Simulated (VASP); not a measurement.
# Zn15S15Cl (a cell with a defect) in VASP: a series of runs

Zn15S15Cl (a cell with a defect) is run at these levels: PBE; tasks: single point.

All numbers are computed with VASP 6.6.1; they aren't measurements. Logs are shortened: lines on timing, memory, paths and dates and some standing lists are left out, and cuts for length are marked.

**1. The cell of the first run**

The cell holds a defect, 31 atoms: a = 9.429 Å, b = 9.429 Å, c = 9.429 Å, α = 109.47°, β = 109.47°, γ = 109.47°.

**2. Single point, PBE, collinear spin**

Input file INCAR:

```
SYSTEM = Zn15S15Cl
ALGO     = Normal         ! electronic algorithm
EDIFF    = 1E-6           ! SCF threshold, eV
ENCUT    = 400            ! plane-wave cutoff, eV
GGA      = PE             ! functional
GGA_COMPAT= .FALSE.      
ISIF     = 2              ! what is computed and relaxed
ISMEAR   = -1             ! smearing method
ISPIN    = 2              ! spin polarisation
LASPH    = .TRUE.         ! aspherical terms in the spheres
LCHARG   = .TRUE.         ! write CHGCAR
LELF     = .TRUE.         ! ELF
LORBIT   = 11             ! projections on sites
LREAL    = Auto         
LVHAR    = .TRUE.       
LWAVE    = .FALSE.        ! write WAVECAR
MAGMOM   = 0.01 0.01 0 0 0 0.01 0.01 0.01 0.01 0.01 0.01 0 0 0 0.01 0.03 0.02 0.02 0.02 0.15 0.14 0.02 0.03 0.01 0.02 0.15 0.02 0.02 0.01 0.01 0.01 ! initial moments
NBANDS   = 164            ! bands
NELM     = 200            ! most SCF steps
NUPDOWN  = 1.0            ! fixed moment
PREC     = Accurate       ! precision mode
SIGMA    = 0.01           ! smearing width, eV
```

Input file KPOINTS:

```
Automatic mesh
0
Gamma
  1 1 1
  0.25 0.25 0.25
```

Input file POSCAR:

```
Zn15S15Cl
1.0
   -5.4436607502      5.4436607502     -5.4436607502
    5.4436607502      5.4436607502      5.4436607502
    5.4436607502     -5.4436607502     -5.4436607502
Zn S Cl
15 15 1
Direct
    0.0068812981      0.0061761713      0.0026031056
    0.0106507735      0.2572318204      0.7555295986
    0.0001226782      0.4994046731      0.5150797057
    0.0003040993      0.7663628692      0.2495804594
    0.2491934029     -0.0001792336      0.7497133080
    0.2535110112      0.2491035268      0.4928780418
    0.2531610321      0.7455703822      0.0013264316
    0.5040061466     -0.0060925743      0.4996144758
    0.4951122141      0.2488148214      0.2501582314
    0.4932342300      0.4989721497     -0.0028797860
    0.5009495506      0.7472639936      0.7431714055
    0.7488784966     -0.0003825201      0.2489524964
    0.7338849840      0.2340260925     -0.0173063239
    0.7490472926      0.5002562454      0.7492048505
    0.7460976359      0.7519051822      0.5002170152
    0.0009776621      0.0008108326      0.7492177334
    0.0018217078      0.2481279664      0.4970667193
    0.0022278207      0.7500472748     -0.0016446872
    0.2535058550     -0.0006968405      0.5010418232
    0.2514333055      0.2514008160      0.2486014592
    0.2520039238      0.5008404031      0.0030817097
    0.2530778782      0.7506542194      0.7500468657
    0.5007707332     -0.0003782431      0.2496777541
    0.4992830877      0.2499338208     -0.0003928849
    0.5001670615      0.4991418344      0.7486212136
    0.4997595045      0.7473517594      0.4977268540
    0.7522177868     -0.0008596293     -0.0007644556
    0.7538454182      0.2519791044      0.7494565008
    0.7494454031      0.5003318677      0.4992019731
    0.7488159271      0.7493837649      0.2486663854
   -0.0121120159      0.4998763076      0.2490952862
```

Potentials or basis: VASP PAW PBE potentials, release 64 (Zn, S, Cl).

Command:

```
$ cat potpaw_PBE.64/Zn/POTCAR potpaw_PBE.64/S/POTCAR potpaw_PBE.64/Cl/POTCAR > POTCAR
$ mpirun -np 1 vasp_std > vasp.out
```

OUTCAR:

```text
SYSTEM = Zn15S15Cl
   EDIFF = 1E-6
   ENCUT = 400
   GGA = PE
   ISIF = 2
   ISMEAR = -1
   ISPIN = 2
   LASPH = .TRUE.
   LORBIT = 11
   LREAL = Auto
   NELM = 200
   NUPDOWN = 1.0
   PREC = Accurate

 ion  position               nearest neighbor table
   1  0.007  0.006  0.003-  20 2.31  16 2.35  27 2.37  18 2.39
   2  0.011  0.257  0.756-  21 2.30  16 2.37  17 2.38  28 2.39
   3  0.000  0.499  0.515-  29 2.32  17 2.32  22 2.33  31 2.47
   4  0.000  0.766  0.250-  30 2.32  19 2.32  18 2.33  31 2.47
   5  0.249  1.000  0.750-  16 2.34  19 2.36  24 2.36  22 2.36
   6  0.254  0.249  0.493-  20 2.30  25 2.37  19 2.38  17 2.38
[... 11 lines left out ...]
  18  0.002  0.750  0.998-   4 2.33  14 2.36   7 2.37   1 2.39
  19  0.254  0.999  0.501-   4 2.32   5 2.36   6 2.38   8 2.38
  20  0.251  0.251  0.249-   9 2.30   6 2.30   1 2.31
  21  0.252  0.501  0.003-  10 2.30   2 2.30   7 2.31
  22  0.253  0.751  0.750-   3 2.33   5 2.36  11 2.37   7 2.39
  23  0.501  1.000  0.250-  12 2.34   7 2.36   8 2.37   9 2.37
  24  0.499  0.250  1.000-  13 2.32   5 2.36  10 2.38   9 2.38
  25  0.500  0.499  0.749-  14 2.34  11 2.35   6 2.37  10 2.37
  26  0.500  0.747  0.498-  15 2.30   8 2.31  11 2.31
  27  0.752  0.999  0.999-  13 2.33  12 2.36   1 2.37  11 2.39
  28  0.754  0.252  0.749-  13 2.32  14 2.36   8 2.38   2 2.39
  29  0.749  0.500  0.499-   3 2.32  14 2.36   9 2.37  15 2.38
  30  0.749  0.749  0.249-   4 2.32  12 2.36  15 2.37  10 2.38
  31  0.988  0.500  0.249-   3 2.47  13 2.47   4 2.47

  LATTYP: Found a body centered cubic cell.
 ALAT       =    10.8873215004

  Lattice vectors:

 A1 = (  -5.4436607502,   5.4436607502,  -5.4436607502)
 A2 = (   5.4436607502,   5.4436607502,   5.4436607502)
 A3 = (   5.4436607502,  -5.4436607502,  -5.4436607502)

Analysis of symmetry for initial positions (statically):
=====================================================================
 Subroutine PRICEL returns:
 Original cell was already a primitive cell.

 Routine SETGRP: Setting up the symmetry group for a
 body centered cubic supercell.

 Subroutine GETGRP returns: Found  1 space group operations
 (whereof  1 operations were pure point group operations)
 out of a pool of 48 trial point group operations.

The static configuration has the point symmetry C_1 .

Analysis of symmetry for dynamics (positions and initial velocities):
=====================================================================
 Subroutine PRICEL returns:
 Original cell was already a primitive cell.

 Routine SETGRP: Setting up the symmetry group for a
 body centered cubic supercell.

 Subroutine GETGRP returns: Found  1 space group operations
 (whereof  1 operations were pure point group operations)
 out of a pool of 48 trial point group operations.

The dynamic configuration has the point symmetry C_1 .

Analysis of structural, dynamic, and magnetic symmetry:
=====================================================================
 Subroutine PRICEL returns:
 Original cell was already a primitive cell.

 Routine SETGRP: Setting up the symmetry group for a
 body centered cubic supercell.

 Subroutine GETGRP returns: Found  1 space group operations
 (whereof  1 operations were pure point group operations)
 out of a pool of 48 trial point group operations.

The overall configuration has the point symmetry C_1 .

 Subroutine INISYM returns: Found  1 space group operations
 (whereof  1 operations are pure point group operations),
 and found     1 'primitive' translations

----------------------------------------------------------------------------------------

                                     Primitive cell

  volume of cell :     645.2576

  direct lattice vectors                    reciprocal lattice vectors
    -5.443660750  5.443660750 -5.443660750     0.000000000  0.091849956 -0.091849956
     5.443660750  5.443660750  5.443660750     0.091849956  0.091849956  0.000000000
     5.443660750 -5.443660750 -5.443660750     0.091849956  0.000000000 -0.091849956

  length of vectors
     9.428696999  9.428696999  9.428696999     0.129895453  0.129895453  0.129895453

  position of ions in fractional coordinates (direct lattice)
     0.006881298  0.006176171  0.002603106
     0.010650773  0.257231820  0.755529599
     0.000122678  0.499404673  0.515079706
     0.000304099  0.766362869  0.249580459
     0.249193403  0.999820766  0.749713308
     0.253511011  0.249103527  0.492878042
[... 23 lines left out ...]
     0.748815927  0.749383765  0.248666385
     0.987887984  0.499876308  0.249095286

  ion indices of the primitive-cell ions
   primitive index   ion index
                 1           1
                 2           2
                 3           3
                 4           4
                 5           5
                 6           6
[... 23 lines left out ...]
                30          30
                31          31

[... 62 lines left out ...]
     AMIX     =   0.40;   BMIX     =  1.00
     AMIX_MAG =   1.60;   BMIX_MAG =  1.00
  volume/ion in A,a.u.               =      20.81       140.46
  Fermi-wavevector in a.u.,A,eV,Ry     =   1.234972  2.333758 20.750998  1.525155
  Thomas-Fermi vector in A             =   2.369640
   LORBIT       =     11    0 simple, 1 ext, 2 COOP (PROOUT), +10 PAW based schemes
   GGA     = PE    functional components
   LHFCALC =     F    Hartree Fock is set to
   AEXX    =    0.0000 exact exchange contribution
   IVDW    =     0    specifies the selected vdW correction
   LEPSILON=     F    determine dielectric tensor
   LRPA    =     F    only Hartree local field effects (RPA)
 spin polarized calculation
  energy-cutoff  :      400.00
  volume of cell :      645.26
 maximum number of plane-waves:     11800
 NGX is ok and might be reduce to    64
   NGX = 31   NGY = 31   NGZ = 31

 number of electron     276.9999866 magnetization       1.0000028

 Free energy of the ion-electron system (eV)
  ---------------------------------------------------
  ext. energy  EPLUGINS =         0.00000000
  ---------------------------------------------------
  free energy    TOTEN  =      -103.26004384 eV

  energy without entropy =     -103.24704490  energy(sigma->0) =     -103.25354437

 E-fermi :   1.6523     XC(G=0):  -9.3480

 val. band max:        1.6463150328   @ k =   0.2500   0.2500   0.2500
 cond. band min:       1.6583364506   @ k =   0.2500   0.2500   0.2500
 fundamental gap:      0.0120214178
 Fermi energy:         1.7519896374

 spin component 1

 k-point     1 :       0.2500    0.2500    0.2500
  band No.  band energies     occupation
      1     -13.3602      1.00000
      2     -10.9181      1.00000
      3     -10.9122      1.00000
      4     -10.8718      1.00000
      5     -10.6741      1.00000
      6     -10.3444      1.00000
[... 142 lines left out ...]
    149       6.0435      0.00000
    150       6.0912      0.00000
 Fermi energy:         1.6523257417

 spin component 2

 k-point     1 :       0.2500    0.2500    0.2500
  band No.  band energies     occupation
      1     -13.3544      1.00000
      2     -10.8883      1.00000
      3     -10.8845      1.00000
      4     -10.8494      1.00000
      5     -10.6332      1.00000
      6     -10.3172      1.00000
[... 142 lines left out ...]
    149       6.0591      0.00000
    150       6.1076      0.00000
 [bands above 150 left out]

------------------------ aborting loop because EDIFF is reached ----------------------------------------

  FORCE on cell =-STRESS in cart. coord.  units (eV):
  Direction    XX          YY          ZZ          XY          YZ          ZX
  --------------------------------------------------------------------------------------
  -------------------------------------------------------------------------------------
  Total        0.0958790      0.1044521      0.1949056     -0.8480197     -0.7361229      0.7369408
  in kB        0.2380679      0.2593551      0.4839514     -2.1056365     -1.8277962      1.8298269
  external PRESSURE =       0.3271248 kB  Pullay stress =       0.0000000 kB

 VOLUME and BASIS-vectors are now :
 -----------------------------------------------------------------------------
  energy-cutoff  :      400.00
  volume of cell :      645.26
      direct lattice vectors                 reciprocal lattice vectors
    -5.443660750  5.443660750 -5.443660750     0.000000000  0.091849956 -0.091849956
     5.443660750  5.443660750  5.443660750     0.091849956  0.091849956  0.000000000
     5.443660750 -5.443660750 -5.443660750     0.091849956  0.000000000 -0.091849956

 POSITION                                       TOTAL-FORCE (eV/Angst)
 -----------------------------------------------------------------------------------
      0.01033      0.05691     -0.01801         0.000565      0.005965     -0.041317
      5.45515     -2.65458     -2.77054        -0.005484     -0.031457      0.006007
      5.52184     -0.08466     -0.08600         0.006843      0.005872      0.004701
      5.52880      2.81484      2.81153        -0.010258      0.000425      0.005165
      8.16735      2.71802      0.00498         0.002419     -0.010954     -0.006704
      2.65907      0.05300     -2.70705         0.020429     -0.002298     -0.003182
[... 23 lines left out ...]
      1.35675      6.80204     -1.35056        -0.001193      0.002399      0.003784
     -1.30058      6.74289     -4.01256        -0.004693      0.004909     -0.005689
 -----------------------------------------------------------------------------------
    total drift:                               -0.007232      0.005106      0.004779

  FREE ENERGIE OF THE ION-ELECTRON SYSTEM (eV)
  ---------------------------------------------------
  free  energy   TOTEN  =      -103.2600438432 eV

  energy  without entropy=     -103.2470449020  energy(sigma->0) =     -103.25354437

 total charge

# of ion       s       p       d       tot
------------------------------------------
    1        0.515   0.459   9.794  10.768
    2        0.514   0.456   9.794  10.764
    3        0.510   0.435   9.802  10.747
    4        0.510   0.435   9.802  10.747
    5        0.513   0.462   9.796  10.771
    6        0.514   0.457   9.794  10.766
[... 23 lines left out ...]
   30        1.313   2.432   0.000   3.745
   31        1.597   3.518   0.000   5.115
--------------------------------------------------
tot         29.061  46.614 146.942 222.617

 magnetization (x)

# of ion       s       p       d       tot
------------------------------------------
    1       -0.002   0.002   0.008   0.009
    2       -0.001   0.001   0.007   0.007
    3       -0.000  -0.000   0.001   0.000
    4       -0.000  -0.000   0.001   0.000
    5       -0.000   0.001   0.003   0.004
    6       -0.001   0.001   0.007   0.007
[... 23 lines left out ...]
   30        0.000   0.006   0.000   0.006
   31        0.000   0.005   0.000   0.005
--------------------------------------------------
tot          0.006   0.595   0.077   0.678
```

Run time: 11 min. Hardware: 1 thread of Intel Xeon 8259CL, shared host; peak memory 0.82 GiB.

Results:

```
Free energy                                           : -103.2600 eV
Pressure                                              : 0.0 GPa
Largest force                                         : 0.042 eV/Å
Net moment                                            : 1.00 μB per cell
Site moments                                          : Zn +0.01, +0.00 (each value once); S +0.02, +0.14, +0.13, +0.01 (each value once); Cl +0.01 μB
Valence electrons inside the program's atomic spheres : Zn 10.77, 10.76, 10.75 (each value once); S 3.74, 3.71, 3.75 (each value once); Cl 5.12
```

Forces in eV/Å, atoms in the order of the input:
```
Zn   0.001  0.006 -0.041
Zn  -0.005 -0.031  0.006
Zn   0.007  0.006  0.005
Zn  -0.010  0.000  0.005
Zn   0.002 -0.011 -0.007
Zn   0.020 -0.002 -0.003
Zn  -0.026  0.004 -0.008
Zn   0.002  0.002  0.020
Zn  -0.010 -0.008  0.011
Zn   0.006  0.010  0.001
Zn  -0.005  0.036  0.000
Zn  -0.013 -0.003  0.011
Zn  -0.002 -0.006 -0.009
Zn   0.008  0.012  0.001
Zn   0.008 -0.009 -0.008
S   -0.002  0.015  0.017
S    0.003  0.008 -0.024
S   -0.001 -0.024  0.011
S   -0.009  0.024  0.004
S    0.011  0.011  0.014
S    0.006 -0.011 -0.011
S    0.011 -0.003  0.024
S    0.018  0.001 -0.010
S    0.002 -0.002 -0.004
S   -0.011 -0.018 -0.002
S   -0.011 -0.010  0.015
S    0.026 -0.011  0.004
S   -0.023  0.003 -0.011
S    0.002  0.005 -0.007
S   -0.001  0.002  0.004
Cl  -0.005  0.005 -0.006
```

Stress tensor (GPa, compression positive):
```
 0.02 -0.21  0.18
-0.21  0.03 -0.18
 0.18 -0.18  0.05
```

Caveat: the k points lie up to 0.82 Å⁻¹ apart, too coarse for converged energies, forces and pressures; the total moment is fixed, so each spin has its own Fermi level and the state may be an excited one.

**3. Single point, PBE, collinear spin**

Input file INCAR:

```
SYSTEM = Zn15S15Cl
PREC     = Accurate       ! precision mode
ENCUT    = 400            ! plane-wave cutoff, eV
EDIFF    = 1E-6           ! SCF threshold, eV
ISMEAR   = -1             ! smearing method
SIGMA    = 0.01           ! smearing width, eV
LREAL    = Auto         
LASPH    = .True.         ! aspherical terms in the spheres
NELM     = 200            ! most SCF steps
ALGO     = Normal         ! electronic algorithm
ISIF     = 2              ! what is computed and relaxed
LWAVE    = .False.        ! write WAVECAR
LCHARG   = .False.        ! write CHGCAR
ISPIN    = 2              ! spin polarisation
MAGMOM   = 0.01 0.01 0 0 0.01 0.01 0.01 0.01 0.01 0.01 0.01 0.01 0 0.01 0.01 0.05 0.04 0.04 0.04 0.29 0.29 0.04 0.05 0.02 0.05 0.29 0.04 0.04 0.02 0.02 0.01 ! initial moments
LORBIT   = 11             ! projections on sites
NUPDOWN  = 2.0            ! fixed moment
GGA      = PE             ! functional
NBANDS   = 164            ! bands
NELECT   = 276.0        
GGA_COMPAT= .False.
```

KPOINTS is that of step 2.

Input file POSCAR:

```
Zn15S15Cl
1.0
   -5.4436607502      5.4436607502     -5.4436607502
    5.4436607502      5.4436607502      5.4436607502
    5.4436607502     -5.4436607502     -5.4436607502
Zn S Cl
15 15 1
Direct
    0.0027839337      0.0029630352      0.0005822845
    0.0026459697      0.2512831386      0.7519720858
   -0.0011229185      0.5000489688      0.5134500091
   -0.0010666184      0.7643998512      0.2492270879
    0.2486163525      0.0007075524      0.7498499380
    0.2514454012      0.2517327499      0.4979186836
    0.2513725651      0.7486689592      0.0007261686
    0.4998747064     -0.0026920930      0.4977855568
    0.4971364886      0.2499318564      0.2491847073
    0.4973614681      0.4999592774     -0.0007324446
    0.4999620089      0.7486874618      0.7466098969
    0.7479405998     -0.0005937214      0.2492988153
    0.7346583612      0.2358183039     -0.0149490505
    0.7479933919      0.5001078888      0.7486271122
    0.7473702960      0.7497896913      0.4990650590
   -0.0004767391      0.0003212233      0.7495012734
    0.0005986358      0.2491434661      0.4983039449
    0.0006200744      0.7491890220     -0.0016943939
    0.2515192705      0.0001774745      0.5001527740
    0.2510582239      0.2472147694      0.2492030117
    0.2510388062      0.4999150583     -0.0040788760
    0.2515001058      0.7509857538      0.7492547004
    0.4992394415     -0.0003417846      0.2492389521
    0.4986259497      0.2501282427     -0.0006228152
    0.4992888942      0.5001172235      0.7489431969
    0.5046544678      0.7535778605      0.5028342218
    0.7516146620      0.0001233234      0.0002797981
    0.7515274898      0.2510190906      0.7492907755
    0.7484539621      0.4999071579      0.4990592257
    0.7485016245      0.7499112631      0.2492025008
   -0.0105269879      0.5001015240      0.2492481893
```

Potentials or basis: VASP PAW PBE potentials, release 64 (Zn, S, Cl).

Command:

```
$ cat potpaw_PBE.64/Zn/POTCAR potpaw_PBE.64/S/POTCAR potpaw_PBE.64/Cl/POTCAR > POTCAR
$ mpirun -np 1 vasp_std > vasp.out
```

Wall time 9.1 min (1 thread of Intel Xeon 8259CL, shared host); peak memory 0.82 GiB.

Results (log left out):

```
Free energy                                           : -104.8705 eV
Largest force                                         : 0.014 eV/Å
Net moment                                            : 2.00 μB per cell
Site moments                                          : Zn +0.01, +0.00 (each value once); S +0.05, +0.04, +0.26, +0.01 (each value once); Cl +0.01 μB
Valence electrons inside the program's atomic spheres : Zn 10.76, 10.74 (each value once); S 3.73, 3.68, 3.74 (each value once); Cl 5.11
```

Forces on the atoms (eV/Å):
```
Zn   0.001  0.004 -0.005
Zn   0.001  0.003 -0.002
Zn  -0.001  0.001  0.002
Zn  -0.001 -0.005  0.000
Zn   0.002 -0.002  0.003
Zn  -0.006  0.003  0.002
Zn  -0.004 -0.001 -0.003
Zn  -0.004  0.000 -0.004
Zn  -0.001 -0.001 -0.002
Zn  -0.001  0.003  0.003
Zn  -0.004  0.003  0.000
Zn   0.001  0.001  0.001
Zn   0.003  0.002  0.000
Zn   0.000 -0.001  0.002
Zn   0.006  0.003 -0.001
S   -0.003 -0.002 -0.001
S    0.003 -0.001  0.000
S    0.003  0.000 -0.001
S   -0.001 -0.001  0.003
S    0.005 -0.004  0.004
S    0.009 -0.005  0.002
S   -0.001 -0.003  0.001
S    0.004  0.000  0.003
S   -0.001  0.003 -0.005
S    0.003 -0.003 -0.002
S   -0.001 -0.007  0.009
S    0.001 -0.001  0.004
S    0.000 -0.003  0.000
S   -0.004  0.003 -0.001
S   -0.005  0.001 -0.004
Cl  -0.007  0.009 -0.008
```

Caveat: the k points lie up to 0.82 Å⁻¹ apart, too coarse for converged energies, forces and pressures; the cell carries a net charge on a neutralising background, which shifts energy and pressure; the cell is charged against a uniform background, so pressure and absolute levels hang on convention; the total moment is fixed, so each spin has its own Fermi level and the state may be an excited one.
